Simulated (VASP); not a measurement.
# LaInAu (P-62m) in VASP: single point with PBEsol

Aim: the single point of LaInAu with PBEsol.

Everything below comes from runs of VASP 6.6.1. Logs are shortened: lines on timing, memory, paths and dates and some standing lists are left out, and cuts for length are marked.

**1. The cell of the first run**

Symmetry: P-62m, No. 189, hexagonal system. The conventional cell has a = 7.727 Å, b = 7.727 Å, c = 4.315 Å, α = 90.00°, β = 90.00°, γ = 120.00°. La (site symmetry m2m) has 6 Au at 3.17 to 4.52 Å and 6 In at 3.40 to 3.53 Å and 6 La at 4.03 to 4.32 Å within 4.6 Å. Within 3.8 Å of In (site symmetry m2m) lie 4 Au at 2.87 to 2.98 Å and 2 In at 3.28 Å and 6 La at 3.40 to 3.53 Å. Within 3.8 Å of Au (site symmetry -62m) lie 6 In at 2.87 Å and 3 La at 3.21 Å. Within 3.9 Å of Au (site symmetry -6) lie 3 In at 2.98 Å and 6 La at 3.17 Å.

**2. Single point, PBEsol**

INCAR reads:

```
  PREC = Accurate
  ENCUT = 520
  EDIFF = 1E-6
  ISMEAR = -1
  SIGMA = 0.1
  LREAL = F
  LASPH = T
  NELM = 100
  ALGO = Normal
  ISIF = 2
  LWAVE = F
  LCHARG = F
  GGA = PS
  NBANDS = 62
```

KPOINTS reads:

```
regular mesh
0
Gamma
  4 4 6
```

POSCAR reads:

```
LaInAu
1.0
    7.7270000000      0.0000000000      0.0000000000
   -3.8635000000      6.6917780000      0.0000000000
    0.0000000000      0.0000000000      4.3150000000
La In Au
3 3 3
Direct
    0.5850000000      0.0000000000      0.5000000000
    0.4150000000      0.4150000000      0.5000000000
    0.0000000000      0.5850000000      0.5000000000
    0.2450000000      0.0000000000      0.0000000000
    0.7550000000      0.7550000000      0.0000000000
    0.0000000000      0.2450000000      0.0000000000
    0.0000000000      0.0000000000      0.5000000000
    0.3333333333      0.6666666667      0.0000000000
    0.6666666667      0.3333333333      0.0000000000
```

Potentials or basis: VASP PAW PBE potentials, release 64 (La, In_d, Au).

Launch:

```
$ cat potpaw_PBE.64/La/POTCAR potpaw_PBE.64/In_d/POTCAR potpaw_PBE.64/Au/POTCAR > POTCAR
$ mpirun -np 1 vasp_std > vasp.out
```

OUTCAR:

```text
PREC = Accurate
   ENCUT = 520
   EDIFF = 1E-6
   ISMEAR = -1
   LREAL = F
   LASPH = T
   NELM = 100
   ISIF = 2
   GGA = PS

 ion  position               nearest neighbor table
   1  0.585  0.000  0.500-   9 3.17   9 3.17   8 3.17   8 3.17   7 3.21   4 3.40   4 3.40   5 3.53
                             6 3.53   5 3.53   6 3.53
   2  0.415  0.415  0.500-   8 3.17   8 3.17   9 3.17   9 3.17   7 3.21   5 3.40   5 3.40   4 3.53
                             4 3.53   6 3.53   6 3.53
   3  0.000  0.585  0.500-   9 3.17   9 3.17   8 3.17   8 3.17   7 3.21   6 3.40   6 3.40   4 3.53
                             4 3.53   5 3.53   5 3.53
   4  0.245  0.000  0.000-   7 2.87   7 2.87   8 2.98   9 2.98   5 3.28   6 3.28   1 3.40   1 3.40
                             3 3.53   2 3.53   3 3.53   2 3.53
   5  0.755  0.755  0.000-   7 2.87   7 2.87   9 2.98   8 2.98   6 3.28   4 3.28   2 3.40   2 3.40
                             1 3.53   1 3.53   3 3.53   3 3.53
   6  0.000  0.245  0.000-   7 2.87   7 2.87   8 2.98   9 2.98   5 3.28   4 3.28   3 3.40   3 3.40
                             1 3.53   1 3.53   2 3.53   2 3.53
   7  0.000  0.000  0.500-   5 2.87   6 2.87   5 2.87   6 2.87   4 2.87   4 2.87   2 3.21   3 3.21
                             1 3.21
   8  0.333  0.667  0.000-   6 2.98   4 2.98   5 2.98   1 3.17   1 3.17   2 3.17   2 3.17   3 3.17
                             3 3.17
   9  0.667  0.333  0.000-   5 2.98   4 2.98   6 2.98   1 3.17   1 3.17   3 3.17   3 3.17   2 3.17
                             2 3.17

  LATTYP: Found a hexagonal cell.
 ALAT       =     7.7270000000
 C/A-ratio  =     0.5584314741

  Lattice vectors:

 A1 = (   7.7270000000,   0.0000000000,   0.0000000000)
 A2 = (  -3.8635000000,   6.6917780000,   0.0000000000)
 A3 = (   0.0000000000,   0.0000000000,   4.3150000000)

Analysis of symmetry for initial positions (statically):
=====================================================================
 Subroutine PRICEL returns:
 Original cell was already a primitive cell.

 Routine SETGRP: Setting up the symmetry group for a
 hexagonal supercell.

 Subroutine GETGRP returns: Found 12 space group operations
 (whereof 12 operations were pure point group operations)
 out of a pool of 24 trial point group operations.

The static configuration has the point symmetry D_3h.

Analysis of symmetry for dynamics (positions and initial velocities):
=====================================================================
 Subroutine PRICEL returns:
 Original cell was already a primitive cell.

 Routine SETGRP: Setting up the symmetry group for a
 hexagonal supercell.

 Subroutine GETGRP returns: Found 12 space group operations
 (whereof 12 operations were pure point group operations)
 out of a pool of 24 trial point group operations.

The dynamic configuration has the point symmetry D_3h.

 Subroutine INISYM returns: Found 12 space group operations
 (whereof 12 operations are pure point group operations),
 and found     1 'primitive' translations

----------------------------------------------------------------------------------------

                                     Primitive cell

  volume of cell :     223.1173

  direct lattice vectors                    reciprocal lattice vectors
     7.727000000  0.000000000  0.000000000     0.129416332  0.074718558  0.000000000
    -3.863500000  6.691778000  0.000000000     0.000000000  0.149437115  0.000000000
     0.000000000  0.000000000  4.315000000     0.000000000  0.000000000  0.231749710

  length of vectors
     7.727000000  7.726999744  4.315000000     0.149437110  0.149437115  0.231749710

  position of ions in fractional coordinates (direct lattice)
     0.585000000  0.000000000  0.500000000
     0.415000000  0.415000000  0.500000000
     0.000000000  0.585000000  0.500000000
     0.245000000  0.000000000  0.000000000
     0.755000000  0.755000000  0.000000000
     0.000000000  0.245000000  0.000000000
     0.000000000  0.000000000  0.500000000
     0.333333333  0.666666667  0.000000000
     0.666666667  0.333333333  0.000000000

  ion indices of the primitive-cell ions
   primitive index   ion index
                 1           1
                 2           2
                 3           3
                 4           4
                 5           5
                 6           6
                 7           7
                 8           8
                 9           9

----------------------------------------------------------------------------------------

 KPOINTS: regular mesh

Automatic generation of k-mesh.
 Grid dimensions read from file:
 generate k-points for:    4    4    6

 Generating k-lattice:

  Cartesian coordinates                     Fractional coordinates (reciprocal lattice)
     0.032354083  0.018679639  0.000000000     0.250000000  0.000000000  0.000000000
     0.000000000  0.037359279  0.000000000     0.000000000  0.250000000  0.000000000
     0.000000000  0.000000000  0.038624952     0.000000000  0.000000000  0.166666667

  Length of vectors
     0.037359278  0.037359279  0.038624952

  Shift w.r.t. Gamma in fractional coordinates (k-lattice)
     0.000000000  0.000000000  0.000000000

 Subroutine IBZKPT returns following result:
 ===========================================

 Found     16 irreducible k-points:

 Following reciprocal coordinates:
            Coordinates               Weight
  0.000000  0.000000  0.000000      1.000000
  0.250000  0.000000  0.000000      6.000000
  0.500000  0.000000  0.000000      3.000000
  0.250000  0.250000  0.000000      6.000000
  0.000000  0.000000  0.166667      2.000000
  0.250000  0.000000  0.166667     12.000000
[... 8 lines left out ...]
  0.500000  0.000000  0.500000      3.000000
  0.250000  0.250000  0.500000      6.000000
   k-points           NKPTS =     16   k-points in BZ     NKDIM =     16   number of bands    NBANDS=     62
   number of dos      NEDOS =    301   number of ions     NIONS =      9
   total plane-waves  NPLWV = 115200
   dimension x,y,z NGX =    60 NGY =   60 NGZ =   32
   dimension x,y,z NGXF=   120 NGYF=  120 NGZF=   64
   ions per type =               3   3   3
   NGX,Y,Z   is equivalent  to a cutoff of  12.91, 12.91, 12.33 a.u.
   NGXF,Y,Z  is equivalent  to a cutoff of  25.82, 25.82, 24.66 a.u.
 SYSTEM =  unknown system
   PREC   = accura    normal or accurate (medium, high low for compatibility)
   ISTART =      0    job   : 0-new  1-cont  2-samecut
   ICHARG =      2    charge: 1-file 2-atom 10-const
   ISPIN  =      1    spin polarized calculation?
   LNONCOLLINEAR =      F non collinear calculations
   LSORBIT =      F    spin-orbit coupling
   LASPH  =      T    aspherical Exc in radial PAW
   ENCUT  =  520.0 eV  38.22 Ry    6.18 a.u.  14.37 14.37  8.02*2*pi/ulx,y,z
   NELM   =    100;   NELMIN=  2; NELMDL= -5     # of ELM steps
   EDIFF  = 0.1E-05   stopping-criterion for ELM
   LREAL  =      F    real-space projection
   EDIFFG = 0.1E-04   stopping-criterion for IOM
   NSW    =      0    number of steps for IOM
   IBRION =     -1    ionic relax: 0-MD 1-quasi-New 2-CG
   NFREE  =      0    steps in history (QN), initial steepest desc. (CG)
   ISIF   =      2    stress and relaxation
   ISYM   =      2    0-nonsym 1-usesym 2-fastsym
   POTIM  = 0.5000    time-step for ionic-motion
   TEBEG  =    0.0;   TEEND  =   0.0 temperature during run
   PSTRESS=    0.0 pullay stress
   NELECT =     105.0000    total number of electrons
   NUPDOWN=      -1.0000    fix difference up-down
   EMIN   =  10.00;   EMAX   =-10.00  energy-range for DOS
   EFERMI =   0.00;   METHOD = LEGACY
   ISMEAR =    -1;   SIGMA  =   0.10  broadening in eV -4-tet -1-fermi 0-gaus
   EFERMI_NEDOS =   21; number of points for ismear=-14 and -15
   IALGO  =     38    algorithm
   IMIX   =      4    mixing-type and parameters
     AMIX     =   0.40;   BMIX     =  1.00
     AMIX_MAG =   1.60;   BMIX_MAG =  1.00
  volume/ion in A,a.u.               =      24.79       167.30
  Fermi-wavevector in a.u.,A,eV,Ry     =   1.273386  2.406351 22.062020  1.621513
  Thomas-Fermi vector in A             =   2.406213
   LORBIT       =      0    0 simple, 1 ext, 2 COOP (PROOUT), +10 PAW based schemes
   GGA     = PS    functional components
   LHFCALC =     F    Hartree Fock is set to
   AEXX    =    0.0000 exact exchange contribution
   IVDW    =     0    specifies the selected vdW correction
   LEPSILON=     F    determine dielectric tensor
   LRPA    =     F    only Hartree local field effects (RPA)
 non-spin polarized calculation
  energy-cutoff  :      520.00
  volume of cell :      223.12
 maximum number of plane-waves:      6040
 NGX is ok and might be reduce to    60
   NGX = 29   NGY = 29   NGZ = 17

 number of electron     104.9999990 magnetization

 Free energy of the ion-electron system (eV)
  ---------------------------------------------------
  ext. energy  EPLUGINS =         0.00000000
  ---------------------------------------------------
  free energy    TOTEN  =       -43.85719491 eV

  energy without entropy =      -43.70950557  energy(sigma->0) =      -43.78335024

 E-fermi :   8.8857     XC(G=0): -10.9745

 val. band max:        8.8807429694   @ k =   0.2500   0.2500   0.3333
 cond. band min:       8.9038553824   @ k =   0.0000   0.0000   0.1667
 fundamental gap:      0.0231124130
 Fermi energy:         8.8857388578

 k-point     1 :       0.0000    0.0000    0.0000
  band No.  band energies     occupation
      1     -23.9217      2.00000
      2     -23.8745      2.00000
      3     -23.8745      2.00000
      4      -8.0360      2.00000
      5      -7.8379      2.00000
      6      -7.8379      2.00000
[... 54 lines left out ...]
     61      10.5225      0.00000
     62      10.5341      0.00000

 k-point     2 :       0.2500    0.0000    0.0000
  band No.  band energies     occupation
      1     -23.9156      2.00000
      2     -23.8805      2.00000
      3     -23.8747      2.00000
      4      -8.0057      2.00000
      5      -7.8446      2.00000
      6      -7.7710      2.00000
[... 909 lines left out ...]
      6      -7.8368      2.00000
[... 54 lines left out ...]
     61      10.7534      0.00000
     62      10.7574      0.00000

------------------------ aborting loop because EDIFF is reached ----------------------------------------

  FORCE on cell =-STRESS in cart. coord.  units (eV):
  Direction    XX          YY          ZZ          XY          YZ          ZX
  --------------------------------------------------------------------------------------
  -------------------------------------------------------------------------------------
  Total       -1.1700151     -1.1700150     -1.6397315      0.0000000     -0.0000000      0.0000000
  in kB       -8.4017319     -8.4017311    -11.7747067      0.0000000     -0.0000000      0.0000000
  external PRESSURE =      -9.5260566 kB  Pullay stress =       0.0000000 kB

 VOLUME and BASIS-vectors are now :
 -----------------------------------------------------------------------------
  energy-cutoff  :      520.00
  volume of cell :      223.12
      direct lattice vectors                 reciprocal lattice vectors
     7.727000000  0.000000000  0.000000000     0.129416332  0.074718558  0.000000000
    -3.863500000  6.691778000  0.000000000     0.000000000  0.149437115  0.000000000
     0.000000000  0.000000000  4.315000000     0.000000000  0.000000000  0.231749710

 POSITION                                       TOTAL-FORCE (eV/Angst)
 -----------------------------------------------------------------------------------
      4.52030      0.00000      2.15750        -0.026697     -0.000000      0.000000
      1.60335      2.77709      2.15750         0.013349      0.023121      0.000000
     -2.26015      3.91469      2.15750         0.013349     -0.023121     -0.000000
      1.89311      0.00000      0.00000         0.101602     -0.000000     -0.000000
      2.91694      5.05229      0.00000        -0.050801     -0.087990      0.000000
     -0.94656      1.63949      0.00000        -0.050801      0.087990     -0.000000
      0.00000      0.00000      2.15750         0.000000     -0.000000     -0.000000
     -0.00000      4.46119      0.00000         0.000000     -0.000000     -0.000000
      3.86350      2.23059      0.00000         0.000000     -0.000000     -0.000000
 -----------------------------------------------------------------------------------
    total drift:                               -0.000001      0.000001     -0.000000

  FREE ENERGIE OF THE ION-ELECTRON SYSTEM (eV)
  ---------------------------------------------------
  free  energy   TOTEN  =       -43.8571949069 eV

  energy  without entropy=      -43.7095055739  energy(sigma->0) =      -43.78335024
```

Run time: 14 min. Hardware: 1 thread of Intel Xeon 8259CL, shared host; peak memory 0.46 GiB.

Results:

```yaml
Free_energy: -43.8572 eV
Pressure: -1.0 GPa
Largest_force: 0.102 eV/Å
Band_gap_on_the_k_mesh: zero (an odd number of electrons rules out a gap without spin polarisation)
```

Forces in eV/Å, atoms in the order of the input:
```
La  -0.027  0.000  0.000
La   0.013  0.023  0.000
La   0.013 -0.023  0.000
In   0.102  0.000  0.000
In  -0.051 -0.088  0.000
In  -0.051  0.088  0.000
Au   0.000  0.000  0.000
Au   0.000  0.000  0.000
Au   0.000  0.000  0.000
```

Levels at points of the mesh, in eV from the Fermi level:
```
           k point  band 48  band 49  band 50  band 51  band 52  band 53  band 54  band 55  band 56  band 57
(0.00, 0.00, 0.00)    -2.54    -2.54     0.09     0.28     0.37     0.37     0.54     0.87     1.23     1.23
(0.50, 0.00, 0.00)    -1.76    -0.55    -0.38    -0.36    -0.10     0.29     0.38     0.62     0.73     0.80
(0.00, 0.00, 0.50)    -3.18    -1.71    -0.79    -0.79    -0.50    -0.50     0.78     1.38     1.38     1.56
(0.50, 0.00, 0.50)    -2.21    -1.77    -1.42    -1.37    -0.94    -0.72    -0.14     0.48     1.08     1.32
```

Caveat: the PAW data sets were made with another functional, which shifts forces and pressure a little; spin-orbit coupling is left out, which moves the levels of the heavy elements.

The gap in the log of VASP goes by the Fermi energy; the results here count the filled bands.